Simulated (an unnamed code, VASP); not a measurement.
# Be (Beryllium): VASP beside the unnamed code, part 2 of 2

Wanted: the spread between two codes on one cell, functional and k mesh. The cell is taken from a series of runs on this material, whose earlier steps may have relaxed, scaled, displaced or heated it; both programs get it as it stands.

VASP 6.6.1 and the unnamed code.

So far: The starting structure; the unnamed code: zone-centre phonons, PBEsol, pair 1; VASP: zone-centre phonons, PBEsol, pair 1; Comparison; the unnamed code: zone-centre phonons, PBEsol, pair 2.

### Step 6. VASP: zone-centre phonons, PBEsol, pair 2

Level of this step: PBEsol; plane waves and PAW (Be) (VASP).

The same cell, functional, mesh and smearing now go to VASP, with its own data sets.

Contents of INCAR:

```
SYSTEM = Be
PREC = Accurate
ENCUT = 600
EDIFF = 1E-08
NELM = 120
ISMEAR = 1
SIGMA = 0.2
LREAL = .FALSE.
ALGO = Normal
GGA = PS
NBANDS = 8
LORBIT = 11
LWAVE = .FALSE.
LCHARG = .FALSE.
ISIF = 2
IBRION = 8
LASPH = .TRUE.
GGA_COMPAT = .FALSE.
KPAR = 2
```

Contents of POSCAR:

```
Be
1.0
    2.3019237122      0.0000000000      0.0000000000
   -1.1509618561      1.9935244124      0.0000000000
    0.0000000000      0.0000000000      3.5466738688
Be
2
Direct
    0.3333333334      0.6666666668      0.2500000000
    0.6666666668      0.3333333334      0.7500000000
```

Contents of KPOINTS:

```
Automatic mesh
0
Gamma
24 24 12
0 0 0
```

The projector-augmented-wave data sets are Be (PBE family, release 64).

Started as:

```console
$ mpirun -np 2 vasp_std
```

Numbers of over 12 decimals in the logs are rounded to 6 here.

The log of the run:

```text
[banner, memory and clock lines left out]
running    2 mpi-ranks, on    1 nodes
[...]
[... a notice as in an earlier step ...]

 LDA part: xc-table for (Slater+PW92), standard interpolation
 POSCAR, INCAR and KPOINTS ok, starting setup
[...]
entering main loop
       N       E                     dE             d eps       ncg     rms          rms(c)
DAV:   1    -0.312218010705E+01   -0.31222E+01   -0.19331E+03  6848   0.458E+02
DAV:   2    -0.799488209342E+01   -0.48727E+01   -0.47035E+01 10864   0.547E+01
DAV:   3    -0.801486493589E+01   -0.19983E-01   -0.19971E-01  7512   0.313E+00
DAV:   4    -0.801487936396E+01   -0.14428E-04   -0.14428E-04 10304   0.919E-02
[...]
DAV:  10    -0.798316719781E+01    0.24764E-07   -0.47497E-10  7272   0.170E-04    0.165E-04
DAV:  11    -0.798316718462E+01    0.13185E-07   -0.97503E-11  4184   0.868E-05    0.466E-06
DAV:  12    -0.798316718388E+01    0.74660E-09   -0.31548E-12  3424   0.193E-05
   1 F= -.79831672E+01 E0= -.79831973E+01  d E =0.904579E-04
[...]
RMM:   7    -0.647156919715E-02    0.83753E-08    0.27570E-10 50045   0.349E-06    0.195E-06
 first order change of Fermi-energy   0.17961E-05
 force on displaced ion       1 direction 1 :  -3.560   0.000   0.000
 Linear response progress:
  Degree of freedom:   2/  2
       N       E                     dE             d eps       ncg     rms          rms(c)
RMM:   1    -0.156902786287E-01   -0.15690E-01    0.30491E-02 25257   0.635E-01
RMM:   2    -0.145602473948E-01    0.11300E-02    0.13043E-03 16186   0.882E-02    0.101E-01
RMM:   3    -0.140989158856E-01    0.46133E-03    0.98226E-04 16009   0.854E-02    0.384E-02
RMM:   4    -0.143217057092E-01   -0.22279E-03    0.18152E-04 16420   0.494E-02    0.408E-03
RMM:   5    -0.143541716115E-01   -0.32466E-04   -0.34399E-05 17114   0.371E-03    0.526E-04
RMM:   6    -0.143520516377E-01    0.21200E-05   -0.66153E-06 16933   0.343E-04    0.724E-05
RMM:   7    -0.143512580367E-01    0.79360E-06   -0.12936E-06 17461   0.400E-05    0.157E-05
RMM:   8    -0.143511869667E-01    0.71070E-07   -0.24689E-08 16744   0.143E-05    0.753E-07
RMM:   9    -0.143511853090E-01    0.16577E-08   -0.60828E-10 16350   0.175E-06    0.233E-07
 first order change of Fermi-energy   0.13491E-04
 force on displaced ion       1 direction 3 :  -0.000   0.000  -8.031
 Linear response finished
```

From OUTCAR (step 6):

```text
  Total       -0.5944578     -0.5944578      0.0444959      0.0000000     -0.0000000      0.0000000
  in kB      -58.5191359    -58.5191360      4.3802250      0.0000000     -0.0000000      0.0000000
  external PRESSURE =     -37.5526823 kB  Pullay stress =       0.0000000 kB

 POSITION                                       TOTAL-FORCE (eV/Angst)
 -----------------------------------------------------------------------------------
      0.00000      1.32902      0.88667         0.000000     -0.000000      0.000000
      1.15096      0.66451      2.66001        -0.000000      0.000000      0.000000
 -----------------------------------------------------------------------------------
    total drift:                                0.000000      0.000000     -0.000000

[... 1 part as in an earlier step ...]

[... 1 further part left out ...]
```

### Step 7. Differences

Both answers:

```csv
quantity,unnamed code,VASP,difference
optical mode 1 to 2 (cm⁻¹),463.1,463.5,-0.08 %
optical mode 3 (cm⁻¹),689.3,696.1,-0.98 %
```

Modes are paired by rising frequency, not by their patterns, so a pair may set unlike modes beside each other; they are those without the splitting of longitudinal modes.

### Step 8. The unnamed code: zone-centre phonons, PBEsol, pair 3

Second derivatives magnify differences that forces hide, and they need a tight electronic threshold.

The cell is taken from a series of runs on this material, whose earlier steps may have relaxed, scaled, displaced or heated it; both programs get it as it stands.

Contents of input.yaml:

```yaml
crystal:
  lattice:
    - [2.2547542715, 0.0, 0.0]
    - [-1.1273771358, 1.9526744784, 0.0]
    - [0.0, 0.0, 3.6947597573]
  atoms:
    - { symbol: Be, position: [0.3333333333, 0.6666666667, 0.25] }
    - { symbol: Be, position: [0.6666666667, 0.3333333333, 0.75] }
kpoints:
  mp_grid: { grid: [24, 24, 12] }
hamiltonian:
  xc: pbesol
  pseudopotentials: { kind: paw, paw: { folder: soft_1 }, xc_functional: pbe }
scf:
  occupations: { method: methfessel_paxton, width: 0.2 }
output:
  eigenvalues: true
phonons:
  method: dfpt
```

Started as:

```console
$ dft run input.yaml --threads 4 --pin off --max-ram 10240MiB --backend cpu --events-out ev --progress --plain --runs-dir out
```

The log of the run:

```text
[...]
Crystal: 2 atoms, lattice volume = 16.267 Å³
Basis set: ecut = 420 eV, 313 PW (Γ), exchange–correlation on 32×32×60 points (8 copies of the dense FFT grid, shifted against one another)
Bands: 6, of which v1, the nominal top of the filled ones, is band 2 counted from 1 (1 counted from 0)
Symmetry: 24 space group operations
k-points: 1099 of 6912 (irreducible under 4 space group operations, time reversal used)
[...]
Free energy (F): -180.670985 eV
[...]
Internal energy: -180.670341 eV  (E = F + TS)
E sigma→0 (E₀):  -180.670824 eV
Entropy (-TS):   -0.000644 eV (-0.322 meV/atom)
Fermi energy:    7.956608 eV
[...]
--- Band table (eV; the first three rows and the last of 1099) ---
[...]
ASR residual: 1.376e-5 → 0.000e0 eV/Å²; symmetrization residual: 1.408e-11 eV/Å²
  ASR residual per site (eV/Å²): 1.38e-5 1.38e-5
  Γ frequencies (cm⁻¹): 0.00 0.00 0.00 432.36 432.36 615.65
[...]
[key lines of the parts left out:]
SCF converged after 6 iterations
```

The job ended after 7 s (4 threads of Arm Neoverse V1, shared host; peak memory 0.6 GiB).

### Step 9. VASP: zone-centre phonons, PBEsol, pair 3

The same cell, functional, mesh and smearing now go to VASP, with its own data sets.

INCAR is that of step 6.

Contents of POSCAR:

```
Be
1.0
    2.2547542715      0.0000000000      0.0000000000
   -1.1273771358      1.9526744784      0.0000000000
    0.0000000000      0.0000000000      3.6947597573
Be
2
Direct
    0.3333333334      0.6666666668      0.2500000000
    0.6666666668      0.3333333334      0.7500000000
```

KPOINTS is that of step 6.

Started as:

```console
$ mpirun -np 2 vasp_std
```

The log of the run:

```text
[... set-up lines as in an earlier step ...]
 entering main loop
       N       E                     dE             d eps       ncg     rms          rms(c)
DAV:   1    -0.325207030337E+01   -0.32521E+01   -0.19328E+03  6896   0.460E+02
DAV:   2    -0.797585426100E+01   -0.47238E+01   -0.45929E+01 11104   0.542E+01
DAV:   3    -0.799716484127E+01   -0.21311E-01   -0.21312E-01  7312   0.312E+00
DAV:   4    -0.799718492668E+01   -0.20085E-04   -0.20078E-04 10008   0.932E-02
[...]
DAV:  10    -0.796820048420E+01    0.49842E-07   -0.90735E-10  7352   0.210E-04    0.135E-04
DAV:  11    -0.796820046248E+01    0.21719E-07   -0.11403E-10  3880   0.927E-05    0.487E-06
DAV:  12    -0.796820046079E+01    0.16887E-08   -0.33912E-12  3448   0.183E-05
   1 F= -.79682005E+01 E0= -.79679845E+01  d E =-.647796E-03
 Linear response reoptimize wavefunctions to high precision
DAV:   1    -0.796820046028E+01    0.51521E-09   -0.20443E-13  4000   0.413E-06
DAV:   2    -0.796820046028E+01    0.14211E-13   -0.49484E-15  3480   0.111E-06
 Linear response DOF=           2
 Linear response progress:
[...]
RMM:   8    -0.653923737470E-02   -0.17273E-08   -0.21246E-11 41665   0.738E-07    0.710E-07
 first order change of Fermi-energy   0.21515E-03
 force on displaced ion       1 direction 1 :  -3.101   0.000   0.000
 Linear response progress:
  Degree of freedom:   2/  2
       N       E                     dE             d eps       ncg     rms          rms(c)
RMM:   1    -0.161960668325E-01   -0.16196E-01    0.38587E-02 25149   0.659E-01
RMM:   2    -0.147546428399E-01    0.14414E-02    0.34478E-03 16161   0.913E-02    0.990E-02
RMM:   3    -0.144563304892E-01    0.29831E-03    0.11510E-03 15981   0.887E-02    0.363E-02
RMM:   4    -0.146897319883E-01   -0.23340E-03    0.14959E-04 16304   0.485E-02    0.418E-03
RMM:   5    -0.147175434918E-01   -0.27812E-04   -0.36112E-05 16919   0.378E-03    0.503E-04
RMM:   6    -0.147151528848E-01    0.23906E-05   -0.75475E-06 16665   0.335E-04    0.766E-05
RMM:   7    -0.147143039580E-01    0.84893E-06   -0.15756E-06 17108   0.404E-05    0.168E-05
RMM:   8    -0.147142144883E-01    0.89470E-07   -0.13037E-07 16533   0.147E-05    0.706E-07
RMM:   9    -0.147142055833E-01    0.89050E-08   -0.41642E-08 15766   0.165E-06    0.251E-07
 first order change of Fermi-energy   0.11300E-03
 force on displaced ion       1 direction 3 :  -0.000   0.000  -6.431
 Linear response finished
```

Parts of OUTCAR (step 9):

```text
  Total        0.0367892      0.0367892     -1.3581027     -0.0000000      0.0000000      0.0000000
  in kB        3.6233930      3.6233930   -133.7605096     -0.0000000      0.0000000      0.0000000
  external PRESSURE =     -42.1712412 kB  Pullay stress =       0.0000000 kB

 POSITION                                       TOTAL-FORCE (eV/Angst)
 -----------------------------------------------------------------------------------
     -0.00000      1.30178      0.92369        -0.000000     -0.000000      0.000000
      1.12738      0.65089      2.77107         0.000000      0.000000      0.000000
 -----------------------------------------------------------------------------------
    total drift:                                0.000000      0.000000     -0.000000

[... 1 part as in an earlier step ...]

[... 1 further part left out ...]
```

### Step 10. Comparison

The two programs side by side:

```csv
quantity,unnamed code,VASP,difference
optical mode 1 to 2 (cm⁻¹),432.4,432.6,-0.05 %
optical mode 3 (cm⁻¹),615.6,622.9,-1.17 %
```

Modes are paired by rising frequency, not by their patterns, so a pair may set unlike modes beside each other; they are those without the splitting of longitudinal modes.

### Step 11. What came out

- r.m.s. difference of the optical zone-centre modes, each program's sorted by frequency (zone-centre phonons, PBEsol, pair 1): 4.2 cm⁻¹
- difference in optical mode 3 (zone-centre phonons, PBEsol, pair 1): -1.1 %
- r.m.s. difference of the optical zone-centre modes, each program's sorted by frequency (zone-centre phonons, PBEsol, pair 2): 3.9 cm⁻¹
- difference in optical mode 3 (zone-centre phonons, PBEsol, pair 2): -1.0 %
- r.m.s. difference of the optical zone-centre modes, each program's sorted by frequency (zone-centre phonons, PBEsol, pair 3): 4.2 cm⁻¹
- difference in optical mode 3 (zone-centre phonons, PBEsol, pair 3): -1.2 %

**Reading.** The r.m.s. difference of the optical zone-centre modes, each program's sorted by frequency is 4.2 cm⁻¹ (zone-centre phonons, PBEsol, pair 1). Among the rows given in per cent, the largest difference of the zone-centre phonons, PBEsol, pair 1 pair is in optical mode 3, -1.1 %. Among the rows given in per cent, the largest difference of the zone-centre phonons, PBEsol, pair 2 pair is in optical mode 3, -1.0 %. Among the rows given in per cent, the largest difference of the zone-centre phonons, PBEsol, pair 3 pair is in optical mode 3, -1.2 %. 1 further pair of this series is not shown here. How closely two codes agree says nothing of how well the functional describes the real material.

[Lines on the potential files, build, host, timing and source positions are cut from VASP's logs without a mark.]

[Logs are printed without paths, hosts, clocks, repeated set-up lines and the standing remarks that a program may print on its own settings, such as how far it seeks lower states.]

[Hosts, paths, dates, database ids (printed as entryN), source tags and the programs' standing remarks are cut or masked in the printed files.]

[VASP runs that did not converge can be left out without a line of their own.]
